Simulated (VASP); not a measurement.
# SrSbPt (P-6m2) in VASP: notebook, part 2 of 2

VASP 6.6.1. Earlier steps stand in the parts before.

### 3 Single point, r2SCAN (equal strain along all axes, cell held: +2.0 %)

Input file POSCAR:

```
SrSbPt
1.0
    4.6221867267      0.0000000000      0.0000000000
   -2.3110933634      4.0029311264      0.0000000000
    0.0000000000      0.0000000000      4.6369917742
Sr Sb Pt
1 1 1
Direct
    0.0000000000      0.0000000000      0.0000000000
    0.6666666667      0.3333333333      0.5000000000
    0.3333333333      0.6666666667      0.5000000000
```

Input file INCAR.step1:

```
SYSTEM = SrSbPt
ALGO     = Normal         ! electronic algorithm
EDIFF    = 1E-4           ! SCF threshold, eV
ENCUT    = 520            ! plane-wave cutoff, eV
GGA      = PE             ! functional
ISMEAR   = 0              ! smearing method
LASPH    = .True.         ! aspherical terms in the spheres
LCHARG   = .False.        ! write CHGCAR
LREAL    = .False.        ! projectors in reciprocal space
LWAVE    = .True.         ! write WAVECAR
NBANDS   = 20             ! bands
NELM     = 80             ! most SCF steps
PREC     = Accurate       ! precision mode
SIGMA    = 0.1            ! smearing width, eV
```

Input file INCAR.step2:

```
SYSTEM = SrSbPt
ALGO     = Normal         ! electronic algorithm
EDIFF    = 1E-6           ! SCF threshold, eV
ENCUT    = 520            ! plane-wave cutoff, eV
ISIF     = 2              ! what is computed and relaxed
ISMEAR   = 0              ! smearing method
ISTART   = 1            
LASPH    = .True.         ! aspherical terms in the spheres
LCHARG   = .False.        ! write CHGCAR
LMIXTAU  = .True.       
LREAL    = .False.        ! projectors in reciprocal space
LWAVE    = .False.        ! write WAVECAR
METAGGA  = R2SCAN         ! meta-GGA
NBANDS   = 20             ! bands
NELM     = 80             ! most SCF steps
PREC     = Accurate       ! precision mode
SIGMA    = 0.1            ! smearing width, eV
```

Input file KPOINTS:

```
k-points
0
Gamma
  12 12 10
  0 0 0
```

Potentials or basis: VASP PAW PBE potentials, release 64 (Sr_sv, Sb, Pt).

Started as:

```console
$ cat potpaw_PBE.64/Sr_sv/POTCAR potpaw_PBE.64/Sb/POTCAR potpaw_PBE.64/Pt/POTCAR > POTCAR
$ cp INCAR.step1 INCAR
$ mpirun -np 1 vasp_std > vasp.out
$ cp INCAR.step2 INCAR
$ mpirun -np 1 vasp_std > vasp.out
```

OUTCAR:

```text
SYSTEM = SrSbPt
   EDIFF = 1E-6
   ENCUT = 520
   ISIF = 2
   ISMEAR = 0
   ISTART = 1
   LASPH = .True.
   LREAL = .False.
   METAGGA = R2SCAN
   NELM = 80
   PREC = Accurate

 ion  position               nearest neighbor table
   1  0.000  0.000  0.000-   2 3.54   3 3.54   2 3.54   3 3.54   2 3.54   2 3.54   3 3.54   3 3.54
                             2 3.54   2 3.54   3 3.54   3 3.54
   2  0.667  0.333  0.500-   3 2.67   3 2.67   3 2.67   1 3.54   1 3.54   1 3.54   1 3.54   1 3.54
                             1 3.54
   3  0.333  0.667  0.500-   2 2.67   2 2.67   2 2.67   1 3.54   1 3.54   1 3.54   1 3.54   1 3.54
                             1 3.54

  LATTYP: Found a hexagonal cell.
 ALAT       =     4.6221867267
 C/A-ratio  =     1.0032030397

  Lattice vectors:

 A1 = (   4.6221867267,   0.0000000000,   0.0000000000)
 A2 = (  -2.3110933634,   4.0029311264,   0.0000000000)
 A3 = (   0.0000000000,   0.0000000000,   4.6369917742)

Analysis of symmetry for initial positions (statically):
=====================================================================
 Subroutine PRICEL returns:
 Original cell was already a primitive cell.

 Routine SETGRP: Setting up the symmetry group for a
[... 170 lines left out ...]

 E-fermi :   4.9109     XC(G=0): -10.1796

 val. band max:        4.9091721852   @ k =   0.0833   0.0833   0.3000
 cond. band min:       4.9456869127   @ k =   0.4167   0.1667   0.2000
 fundamental gap:      0.0365147275
 Fermi energy:         4.9109021912

 k-point     1 :       0.0000    0.0000    0.0000
  band No.  band energies     occupation
      1     -31.8102      2.00000
      2     -13.1794      2.00000
      3     -13.1794      2.00000
      4     -13.1620      2.00000
      5      -5.5884      2.00000
      6       0.6794      2.00000
[... 541 lines left out ...]
     19      10.5053      0.00000
     20      11.5649      0.00000

 [... further k-points ...]

------------------------ aborting loop because EDIFF is reached ----------------------------------------

  FORCE on cell =-STRESS in cart. coord.  units (eV):
  Direction    XX          YY          ZZ          XY          YZ          ZX
  --------------------------------------------------------------------------------------
  -------------------------------------------------------------------------------------
  Total       -2.5376456     -2.5376456     -1.2789507      0.0000000      0.0000000     -0.0000000
  in kB      -47.3892272    -47.3892272    -23.8837472      0.0000000      0.0000000     -0.0000000
  external PRESSURE =     -39.5540672 kB  Pullay stress =       0.0000000 kB

 VOLUME and BASIS-vectors are now :
 -----------------------------------------------------------------------------
  energy-cutoff  :      520.00
  volume of cell :       85.79
      direct lattice vectors                 reciprocal lattice vectors
     4.622186727  0.000000000  0.000000000     0.216347815  0.124908469  0.000000000
    -2.311093363  4.002931126  0.000000000     0.000000000  0.249816939  0.000000000
     0.000000000  0.000000000  4.636991774     0.000000000  0.000000000  0.215657057

 POSITION                                       TOTAL-FORCE (eV/Angst)
 -----------------------------------------------------------------------------------
      0.00000      0.00000      0.00000        -0.000000      0.000000      0.000000
      2.31109      1.33431      2.31850         0.000000     -0.000000      0.000000
     -0.00000      2.66862      2.31850        -0.000000      0.000000      0.000000
 -----------------------------------------------------------------------------------
    total drift:                               -0.000000      0.000000     -0.000000

  FREE ENERGIE OF THE ION-ELECTRON SYSTEM (eV)
  ---------------------------------------------------
  free  energy   TOTEN  =       -95.5105756152 eV

  energy  without entropy=      -95.5050079733  energy(sigma->0) =      -95.50779179
```

OUTCAR.step1:

```text
SYSTEM = SrSbPt
   EDIFF = 1E-4
   ENCUT = 520
   GGA = PE
   ISMEAR = 0
[... 782 lines left out ...]
      0.00000      0.00000      0.00000         0.000000     -0.000000      0.000000
      2.31109      1.33431      2.31850        -0.000000      0.000000      0.000000
     -0.00000      2.66862      2.31850        -0.000000     -0.000000      0.000000
 -----------------------------------------------------------------------------------
    total drift:                               -0.000000      0.000000     -0.000000

  FREE ENERGIE OF THE ION-ELECTRON SYSTEM (eV)
  ---------------------------------------------------
  free  energy   TOTEN  =       -14.6913727199 eV

  energy  without entropy=      -14.6854842730  energy(sigma->0) =      -14.68842850
```

OSZICAR.step1:

```text
N       E                     dE             d eps       ncg     rms          rms(c)
DAV:   1     0.126422339034E+03    0.12642E+03   -0.11049E+04  4560   0.110E+03
DAV:   2    -0.799077819940E+01   -0.13441E+03   -0.12964E+03  5220   0.222E+02
DAV:   3    -0.147476706153E+02   -0.67569E+01   -0.66870E+01  6980   0.452E+01
DAV:   4    -0.149209646272E+02   -0.17329E+00   -0.17300E+00  6308   0.624E+00
DAV:   5    -0.149245061005E+02   -0.35415E-02   -0.35411E-02  6380   0.825E-01    0.171E+01
DAV:   6    -0.147551738621E+02    0.16933E+00   -0.13736E+00  5124   0.722E+00    0.849E+00
DAV:   7    -0.147174328479E+02    0.37741E-01   -0.43834E-01  5604   0.440E+00    0.398E+00
DAV:   8    -0.146905369817E+02    0.26896E-01   -0.10844E-01  5248   0.236E+00    0.519E-01
DAV:   9    -0.146912097141E+02   -0.67273E-03   -0.80373E-03  6172   0.499E-01    0.202E-01
DAV:  10    -0.146913341669E+02   -0.12445E-03   -0.88499E-04  7332   0.179E-01    0.805E-02
DAV:  11    -0.146913727199E+02   -0.38553E-04   -0.52577E-05  2736   0.468E-02
   1 F= -.14691373E+02 E0= -.14688428E+02  d E =-.588845E-02
```

Run time: 5.9 min. Hardware: 1 thread of Intel Xeon Platinum 8375C at 2.90GHz (Ice Lake), shared host; peak memory 0.39 GiB.

Results:

| Item | Value |
| --- | --- |
| Free energy | -95.5106 eV |
| Pressure | -4.0 GPa |
| Band gap on the k mesh | zero (an odd number of electrons rules out a gap without spin polarisation) |

Caveat: the cell differs from its parent crystal (equal strain along all axes, cell held: +2.0 %); the cell stands under tension; the PAW data sets were made with another functional, which shifts forces and pressure a little; spin-orbit coupling is left out, which moves the levels of the heavy elements.

### 4 Single point, r2SCAN (equal strain along all axes, cell held: +3.0 %)

Input file POSCAR:

```
SrSbPt
1.0
    4.6675022829      0.0000000000      0.0000000000
   -2.3337511414      4.0421755492      0.0000000000
    0.0000000000      0.0000000000      4.6824524779
Sr Sb Pt
1 1 1
Direct
    0.0000000000      0.0000000000      0.0000000000
    0.6666666667      0.3333333333      0.5000000000
    0.3333333333      0.6666666667      0.5000000000
```

Input file INCAR.step1:

```
SYSTEM = SrSbPt
PREC     = Accurate       ! precision mode
ENCUT    = 520            ! plane-wave cutoff, eV
ISMEAR   = 0              ! smearing method
SIGMA    = 0.1            ! smearing width, eV
LREAL    = .False.        ! projectors in reciprocal space
LASPH    = .True.         ! aspherical terms in the spheres
NELM     = 100            ! most SCF steps
NBANDS   = 20             ! bands
GGA      = PE             ! functional
ALGO     = Normal         ! electronic algorithm
EDIFF    = 1E-4           ! SCF threshold, eV
LWAVE    = .True.         ! write WAVECAR
LCHARG   = .False.        ! write CHGCAR
```

Input file INCAR.step2:

```
SYSTEM = SrSbPt
PREC     = Accurate       ! precision mode
ENCUT    = 520            ! plane-wave cutoff, eV
EDIFF    = 1E-6           ! SCF threshold, eV
ISMEAR   = 0              ! smearing method
SIGMA    = 0.1            ! smearing width, eV
LREAL    = .False.        ! projectors in reciprocal space
LASPH    = .True.         ! aspherical terms in the spheres
NELM     = 100            ! most SCF steps
ALGO     = Normal         ! electronic algorithm
ISIF     = 2              ! what is computed and relaxed
LWAVE    = .False.        ! write WAVECAR
LCHARG   = .False.        ! write CHGCAR
METAGGA  = R2SCAN         ! meta-GGA
LMIXTAU  = .True.       
NBANDS   = 20             ! bands
ISTART   = 1
```

Input file KPOINTS:

```
regular mesh
0
Gamma
  12 12 10
  0 0 0
```

Started as:

```console
$ cat potpaw_PBE.64/Sr_sv/POTCAR potpaw_PBE.64/Sb/POTCAR potpaw_PBE.64/Pt/POTCAR > POTCAR
$ cp INCAR.step1 INCAR
$ mpirun -np 1 vasp_std > vasp.out
$ cp INCAR.step2 INCAR
$ mpirun -np 1 vasp_std > vasp.out
```

It took 6 min on 1 thread of Intel Xeon Platinum 8375C at 2.90GHz (Ice Lake), shared host; peak memory 0.39 GiB.

Results (log left out):

* Free energy: -95.4354 eV
* Pressure: -5.5 GPa
* Band gap on the k mesh: zero (an odd number of electrons rules out a gap without spin polarisation)

Stress tensor (GPa, compression positive):
```
-6.59  0.00  0.00
 0.00 -6.59  0.00
 0.00  0.00 -3.38
```

Levels at points of the mesh, in eV from the Fermi level:
```csv
k point,band 9,band 10,band 11,band 12,band 13,band 14,band 15,band 16
"(0.00, 0.00, 0.00)",-2.24,-2.24,-0.94,1.00,1.23,1.23,2.63,4.88
"(0.50, 0.00, 0.00)",-2.59,-2.41,-2.35,-0.64,0.31,1.98,4.00,4.03
"(0.00, 0.00, 0.50)",-2.38,-2.38,-1.80,1.90,2.16,2.16,3.59,3.59
"(0.50, 0.00, 0.50)",-2.39,-2.33,-1.80,-1.06,-0.63,0.83,3.60,5.39
```

Caveat: the cell differs from its parent crystal (equal strain along all axes, cell held: +3.0 %); the cell stands under tension; the PAW data sets were made with another functional, which shifts forces and pressure a little; spin-orbit coupling is left out, which moves the levels of the heavy elements.

### 5 The runs side by side

```tsv
cell	gap on the mesh (eV)	pressure (GPa)
a = 4.577, b = 4.577, c = 4.592 Å, angles 90.0, 90.0, 120.0°, 3 atoms	none	-2.1
a = 4.622, b = 4.622, c = 4.637 Å, angles 90.0, 90.0, 120.0°, 3 atoms	none	-4.0
a = 4.668, b = 4.668, c = 4.682 Å, angles 90.0, 90.0, 120.0°, 3 atoms	none	-5.5
```

Alike in all rows: task single point; level r2SCAN; potentials or basis VASP PAW PBE potentials, release 64 (Sr_sv, Sb, Pt); no spin polarisation; k mesh 12 × 12 × 10; cutoff (eV) 520; smearing gaussian 0.1 eV.

Caveats: the PAW data sets were made with another functional, which shifts forces and pressure a little; spin-orbit coupling is left out, which moves the levels of the heavy elements; the cell stands under tension (at least some runs).

Absolute energies hang on the potentials; compare differences alone.

The gap in the log of VASP goes by the Fermi energy; the results here count the filled bands.